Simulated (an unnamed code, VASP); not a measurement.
**AlRu in two plane-wave programs**

Wanted: the spread between two codes on one cell, functional and k mesh. The cell is taken from a series of runs on this material, whose earlier steps may have relaxed, scaled, displaced or heated it; both programs get it as it stands.

Program: the unnamed code. Level of theory: plane waves, with VASP 6.6.1 beside it; PBEsol. Results are calculated unless marked as measured.

### Step 1. The starting structure

Symmetry: P4/mmm, No. 123, tetragonal system. The conventional cell has a = 3.006 Å, b = 3.006 Å, c = 2.948 Å, α = 90.00°, β = 90.00°, γ = 90.00°. Al has 8 Ru at 2.59 Å nearest. Nearest to Ru lie 8 Al at 2.59 Å. Farther neighbours are not listed.

### Step 2. VASP: zone-centre phonons, PBEsol

Second derivatives magnify differences that forces hide, and they need a tight electronic threshold.

Lines of VASP's logs that name or quote its potential files are left out.

File INCAR:

```
SYSTEM = AlRu
PREC = Accurate
ENCUT = 500
EDIFF = 1E-08
NELM = 120
ISMEAR = 1
SIGMA = 0.2
LREAL = .FALSE.
ALGO = Normal
GGA = PS
NBANDS = 14
LASPH = .TRUE.
LORBIT = 11
LWAVE = .FALSE.
LCHARG = .FALSE.
ISIF = 2
IBRION = 8
GGA_COMPAT = .FALSE.
KPAR = 2
```

File POSCAR:

```
AlRu
1.0
    3.0057665122      0.0000000000      0.0000000000
    0.0000000000      3.0057665122      0.0000000000
    0.0000000000      0.0000000000      2.9483480308
Al Ru
1 1
Direct
    0.0000000000      0.0000000000      0.0000000000
    0.5000000000      0.5000000000      0.5000000000
```

File KPOINTS:

```
Automatic mesh
0
Gamma
16 16 16
0 0 0
```

PAW data sets: Al and Ru_pv (PBE family, release 64).

On the command line:

```console
mpirun -np 2 vasp_std
```

Numbers of over 12 decimals in the logs are rounded to 6 here.

What it wrote:

```text
[banner, memory and clock lines left out]
running    2 mpi-ranks, on    1 nodes
 distrk:  each k-point on    1 cores,    2 groups
 distr:  one band on    1 cores,    1 groups

 POSCAR found type information on POSCAR AlRu
 POSCAR found :  2 types and       2 ions
|                                                                             |
|               ----> ADVICE to this user running VASP <----                  |
|                                                                             |
|     You enforced a specific xc type in the INCAR file but a different       |
|     [... a line on the potential file left out ...]
|     I HOPE YOU KNOW WHAT YOU ARE DOING!                                     |
|                                                                             |

 LDA part: xc-table for (Slater+PW92), standard interpolation
 POSCAR, INCAR and KPOINTS ok, starting setup
 FFT: planning ... GRIDC
 FFT: planning ... GRID_SOFT
 FFT: planning ... GRID
 WAVECAR not read
 entering main loop
       N       E                     dE             d eps       ncg     rms          rms(c)
DAV:   1     0.110751715252E+03    0.11075E+03   -0.92126E+03 11660   0.110E+03
DAV:   2    -0.144281286615E+02   -0.12518E+03   -0.11947E+03 12558   0.313E+02
DAV:   3    -0.162927151199E+02   -0.18646E+01   -0.18531E+01 13952   0.405E+01
DAV:   4    -0.163079502435E+02   -0.15235E-01   -0.15233E-01 14222   0.369E+00
DAV:   5    -0.163082238525E+02   -0.27361E-03   -0.27360E-03 14504   0.438E-01    0.133E+01
DAV:   6    -0.156151697208E+02    0.69305E+00   -0.30860E+00 11652   0.201E+01    0.242E+00
DAV:   7    -0.155318654757E+02    0.83304E-01   -0.24897E-01 12084   0.590E+00    0.211E+00
DAV:   8    -0.155127229008E+02    0.19143E-01   -0.22258E-02 14484   0.122E+00    0.212E-01
DAV:   9    -0.155124739795E+02    0.24892E-03   -0.73711E-04 14068   0.186E-01    0.140E-01
DAV:  10    -0.155124626063E+02    0.11373E-04   -0.39760E-05 14536   0.721E-02    0.152E-02
DAV:  11    -0.155124607286E+02    0.18776E-05   -0.47775E-06 14550   0.259E-02    0.676E-03
DAV:  12    -0.155124603488E+02    0.37984E-06   -0.11111E-07 14142   0.326E-03    0.536E-04
DAV:  13    -0.155124602996E+02    0.49165E-07   -0.32446E-09 10664   0.522E-04    0.207E-04
DAV:  14    -0.155124602936E+02    0.59867E-08   -0.35444E-10 10290   0.166E-04
   1 F= -.15512460E+02 E0= -.15512004E+02  d E =-.136751E-02
 Linear response reoptimize wavefunctions to high precision
DAV:   1    -0.155124602941E+02   -0.48385E-09   -0.10771E-10  9932   0.865E-05
DAV:   2    -0.155124602941E+02   -0.31832E-11   -0.26660E-11 10170   0.338E-05
 Linear response DOF=           4
 Linear response progress:
  Degree of freedom:   1/  4
       N       E                     dE             d eps       ncg     rms          rms(c)
RMM:   1    -0.678726854458E-02   -0.67873E-02    0.37350E-03 38080   0.111E+00
RMM:   2    -0.621568694518E-02    0.57158E-03   -0.42859E-04 30982   0.150E-01    0.616E-02
RMM:   3    -0.616339741023E-02    0.52290E-04   -0.17074E-04 30101   0.803E-02    0.292E-02
RMM:   4    -0.623373007202E-02   -0.70333E-04   -0.84188E-05 32078   0.533E-02    0.731E-03
RMM:   5    -0.623858203194E-02   -0.48520E-05   -0.27075E-06 30944   0.152E-02    0.187E-03
RMM:   6    -0.624161530051E-02   -0.30333E-05   -0.23181E-07 35101   0.405E-03    0.858E-04
RMM:   7    -0.624035761820E-02    0.12577E-05   -0.22877E-08 32895   0.115E-03    0.121E-04
RMM:   8    -0.624063719607E-02   -0.27958E-06    0.73920E-09 34895   0.319E-04    0.785E-05
RMM:   9    -0.624073706728E-02   -0.99871E-07   -0.13461E-09 36986   0.100E-04    0.348E-05
RMM:  10    -0.624074691231E-02   -0.98450E-08   -0.70023E-11 36650   0.329E-05    0.265E-06
 first order change of Fermi-energy   0.14757E-03
 force on displaced ion       1 direction 1 :  -7.901   0.000   0.000
 Linear response progress:
  Degree of freedom:   2/  4
       N       E                     dE             d eps       ncg     rms          rms(c)
RMM:   1    -0.631739900341E-02   -0.63174E-02    0.30132E-03 21169   0.105E+00
RMM:   2    -0.586459815240E-02    0.45280E-03   -0.38291E-04 17095   0.140E-01    0.583E-02
RMM:   3    -0.582621933487E-02    0.38379E-04   -0.14068E-04 16690   0.731E-02    0.284E-02
RMM:   4    -0.589355581954E-02   -0.67336E-04   -0.73733E-05 17779   0.502E-02    0.692E-03
RMM:   5    -0.589867641513E-02   -0.51206E-05   -0.22147E-06 17189   0.138E-02    0.168E-03
RMM:   6    -0.590097498864E-02   -0.22986E-05   -0.15918E-07 19466   0.353E-03    0.763E-04
RMM:   7    -0.589997834089E-02    0.99665E-06   -0.14008E-08 18210   0.102E-03    0.108E-04
RMM:   8    -0.590020662892E-02   -0.22829E-06   -0.19240E-09 19335   0.282E-04    0.656E-05
RMM:   9    -0.590030754529E-02   -0.10092E-06    0.12547E-09 20009   0.884E-05    0.295E-05
RMM:  10    -0.590031652687E-02   -0.89816E-08   -0.20066E-10 20454   0.311E-05    0.222E-06
 first order change of Fermi-energy  -0.23454E-03
 force on displaced ion       1 direction 3 :  -0.000  -0.000  -7.694
 Linear response progress:
  Degree of freedom:   3/  4
       N       E                     dE             d eps       ncg     rms          rms(c)
RMM:   1    -0.544736706721E+00   -0.54474E+00    0.37457E+00 21440   0.643E+01
RMM:   2    -0.652744609568E+00   -0.10801E+00   -0.11896E-01 30358   0.305E+00    0.163E-01
RMM:   3    -0.652836833495E+00   -0.92224E-04   -0.20582E-03 35522   0.354E-01    0.920E-02
RMM:   4    -0.652209728256E+00    0.62711E-03   -0.23793E-04 35780   0.147E-01    0.220E-02
RMM:   5    -0.652125746618E+00    0.83982E-04   -0.20586E-05 38048   0.379E-02    0.102E-02
RMM:   6    -0.652059125115E+00    0.66622E-04   -0.22374E-06 39055   0.118E-02    0.115E-03
RMM:   7    -0.652057643831E+00    0.14813E-05   -0.27571E-07 39292   0.274E-03    0.369E-04
RMM:   8    -0.652058405959E+00   -0.76213E-06   -0.32541E-07 39850   0.115E-03    0.135E-04
RMM:   9    -0.652059214746E+00   -0.80879E-06   -0.26583E-07 42782   0.521E-04    0.772E-05
RMM:  10    -0.652060565425E+00   -0.13507E-05   -0.13440E-07 41841   0.314E-04    0.161E-05
RMM:  11    -0.652060471329E+00    0.94096E-07   -0.99682E-08 42698   0.208E-04    0.547E-06
RMM:  12    -0.652060417254E+00    0.54074E-07   -0.50978E-08 42654   0.155E-04    0.109E-06
RMM:  13    -0.652060400232E+00    0.17022E-07   -0.40855E-08 44686   0.125E-04    0.119E-06
RMM:  14    -0.652060417961E+00   -0.17729E-07   -0.20660E-08 42342   0.111E-04    0.465E-07
RMM:  15    -0.652060425558E+00   -0.75978E-08   -0.19923E-08 40939   0.102E-04    0.372E-07
 first order change of Fermi-energy   0.80863E-03
 force on displaced ion       2 direction 1 :  -7.900   0.000   0.000
 Linear response progress:
  Degree of freedom:   4/  4
       N       E                     dE             d eps       ncg     rms          rms(c)
RMM:   1    -0.541921064989E+00   -0.54192E+00    0.36755E+00 11999   0.641E+01
RMM:   2    -0.648861290760E+00   -0.10694E+00   -0.11730E-01 16889   0.302E+00    0.158E-01
RMM:   3    -0.648877253043E+00   -0.15962E-04   -0.20813E-03 19672   0.350E-01    0.888E-02
RMM:   4    -0.648182027528E+00    0.69523E-03   -0.23393E-04 19777   0.145E-01    0.221E-02
RMM:   5    -0.648098267654E+00    0.83760E-04   -0.19676E-05 20831   0.368E-02    0.930E-03
RMM:   6    -0.648042523927E+00    0.55744E-04   -0.22302E-06 21641   0.114E-02    0.133E-03
RMM:   7    -0.648040914227E+00    0.16097E-05   -0.51375E-07 21548   0.265E-03    0.415E-04
RMM:   8    -0.648040882474E+00    0.31753E-07   -0.28582E-07 21998   0.106E-03    0.195E-04
RMM:   9    -0.648041777830E+00   -0.89536E-06   -0.17135E-07 22445   0.556E-04    0.765E-05
RMM:  10    -0.648043066817E+00   -0.12890E-05   -0.10849E-07 23346   0.322E-04    0.112E-05
RMM:  11    -0.648042963883E+00    0.10293E-06   -0.56736E-08 23907   0.198E-04    0.493E-06
RMM:  12    -0.648042941747E+00    0.22135E-07   -0.49502E-08 23540   0.154E-04    0.187E-06
RMM:  13    -0.648042919220E+00    0.22527E-07   -0.26869E-08 24855   0.126E-04    0.969E-07
RMM:  14    -0.648042930613E+00   -0.11393E-07   -0.24131E-08 22627   0.112E-04    0.693E-07
RMM:  15    -0.648042936586E+00   -0.59729E-08   -0.16949E-08 22460   0.105E-04    0.403E-07
 first order change of Fermi-energy   0.21905E-02
 force on displaced ion       2 direction 3 :   0.000   0.000  -7.683
 Linear response finished
```

Parts of OUTCAR (step 2):

```text
ion  position               nearest neighbor table
   1  0.000  0.000  0.000-   2 2.59   2 2.59   2 2.59   2 2.59   2 2.59   2 2.59   2 2.59   2 2.59

  LATTYP: Found a simple tetragonal cell.
 ALAT       =     3.0057665122
 C/A-ratio  =     0.9808972250

 Subroutine GETGRP returns: Found 16 space group operations
 (whereof 16 operations were pure point group operations)

The static configuration has the point symmetry D_4h.

 Found    405 irreducible k-points:

   k-points           NKPTS =    405   k-points in BZ     NKDIM =    405   number of bands    NBANDS=     14

   dimension x,y,z NGX =    24 NGY =   24 NGZ =   24
   dimension x,y,z NGXF=    48 NGYF=   48 NGZF=   48

   ENCUT  =  500.0 eV  36.75 Ry    6.06 a.u.   5.48  5.48  5.38*2*pi/ulx,y,z

   NELECT =      17.0000    total number of electrons

 k-points in reciprocal lattice and weights: Automatic mesh
   0.00000000  0.00000000  0.00000000       0.000
   0.06250000  0.00000000  0.00000000       0.001
   0.12500000  0.00000000  0.00000000       0.001
   0.18750000  0.00000000  0.00000000       0.001
   0.25000000  0.00000000  0.00000000       0.001
   0.31250000  0.00000000  0.00000000       0.001
   0.37500000  0.00000000  0.00000000       0.001
   0.43750000  0.00000000  0.00000000       0.001
   0.50000000  0.00000000  0.00000000       0.000
[...]
0.50000000  0.43750000  0.50000000       0.001
   0.50000000  0.50000000  0.50000000       0.000

 average (electrostatic) potential at core
       1 -68.2145       2 -67.9565

  Total       -0.5388565     -0.5388565      0.0175419      0.0000000      0.0000000      0.0000000
  in kB      -32.4111513    -32.4111513      1.0551116      0.0000000      0.0000000      0.0000000
  external PRESSURE =     -21.2557303 kB  Pullay stress =       0.0000000 kB

  energy-cutoff  :      500.00
  volume of cell :       26.64
      direct lattice vectors                 reciprocal lattice vectors
     3.005766512  0.000000000  0.000000000     0.332693839  0.000000000  0.000000000
     0.000000000  3.005766512  0.000000000     0.000000000  0.332693839  0.000000000
     0.000000000  0.000000000  2.948348031     0.000000000  0.000000000  0.339172984

 POSITION                                       TOTAL-FORCE (eV/Angst)
 -----------------------------------------------------------------------------------
      0.00000      0.00000      0.00000         0.000000      0.000000      0.000000
      1.50288      1.50288      1.47417         0.000000      0.000000      0.000000
 -----------------------------------------------------------------------------------
    total drift:                                0.000000     -0.000000     -0.000000

 Eigenvectors and eigenvalues of the dynamical matrix
 ----------------------------------------------------

   1 f  =    9.522469 THz    59.831436 2PiTHz  317.635367 cm-1    39.381749 meV
             X         Y         Z           dx          dy          dz
      0.000000  0.000000  0.000000     0.888436   -0.000000    0.000000
      1.502883  1.502883  1.474174    -0.459001   -0.000000    0.000000

   2 f  =    9.522469 THz    59.831436 2PiTHz  317.635367 cm-1    39.381749 meV
             X         Y         Z           dx          dy          dz
      0.000000  0.000000  0.000000    -0.000000   -0.888436    0.000000
      1.502883  1.502883  1.474174    -0.000000    0.459001    0.000000

   3 f  =    9.395202 THz    59.031798 2PiTHz  313.390220 cm-1    38.855418 meV
             X         Y         Z           dx          dy          dz
      0.000000  0.000000  0.000000     0.000000   -0.000000   -0.888546
      1.502883  1.502883  1.474174     0.000000    0.000000    0.458788

   4 f/i=    0.000269 THz     0.001687 2PiTHz    0.008957 cm-1     0.001111 meV
             X         Y         Z           dx          dy          dz
      0.000000  0.000000  0.000000     0.328282    0.320801   -0.000000
      1.502883  1.502883  1.474174     0.635417    0.620937    0.000000

   5 f/i=    0.000269 THz     0.001687 2PiTHz    0.008957 cm-1     0.001111 meV
             X         Y         Z           dx          dy          dz
      0.000000  0.000000  0.000000    -0.320801    0.328282   -0.000000
      1.502883  1.502883  1.474174    -0.620937    0.635417    0.000000

   6 f/i=    0.002520 THz     0.015836 2PiTHz    0.084069 cm-1     0.010423 meV
             X         Y         Z           dx          dy          dz
      0.000000  0.000000  0.000000     0.000000   -0.000000   -0.458788
      1.502883  1.502883  1.474174     0.000000    0.000000   -0.888546

 ELASTIC MODULI CONTR FROM IONIC RELAXATION (kBar)
 Direction    XX          YY          ZZ          XY          YZ          ZX
 --------------------------------------------------------------------------------
 XX           0.0000      0.0000      0.0000      0.0000      0.0000      0.0000
 YY           0.0000      0.0000      0.0000      0.0000      0.0000      0.0000
 ZZ           0.0000      0.0000      0.0000      0.0000      0.0000      0.0000
 XY           0.0000      0.0000      0.0000      0.0000      0.0000      0.0000
 YZ           0.0000      0.0000      0.0000      0.0000      0.0000      0.0000
 ZX           0.0000      0.0000      0.0000      0.0000      0.0000      0.0000
 --------------------------------------------------------------------------------
```

This run has no spin polarisation. Its electron count is odd, so without a moment it is a metal by construction.

(Continued in part 2 of 2.)

[Lines on the potential files, build, host, timing and source positions are cut from VASP's logs without a mark.]

[Logs are printed without paths, hosts, clocks, repeated set-up lines and the standing remarks that a program may print on its own settings, such as how far it seeks lower states.]

[Hosts, paths, dates, database ids (printed as entryN), source tags and the programs' standing remarks are cut or masked in the printed files.]

[VASP runs that did not converge can be left out without a line of their own.]
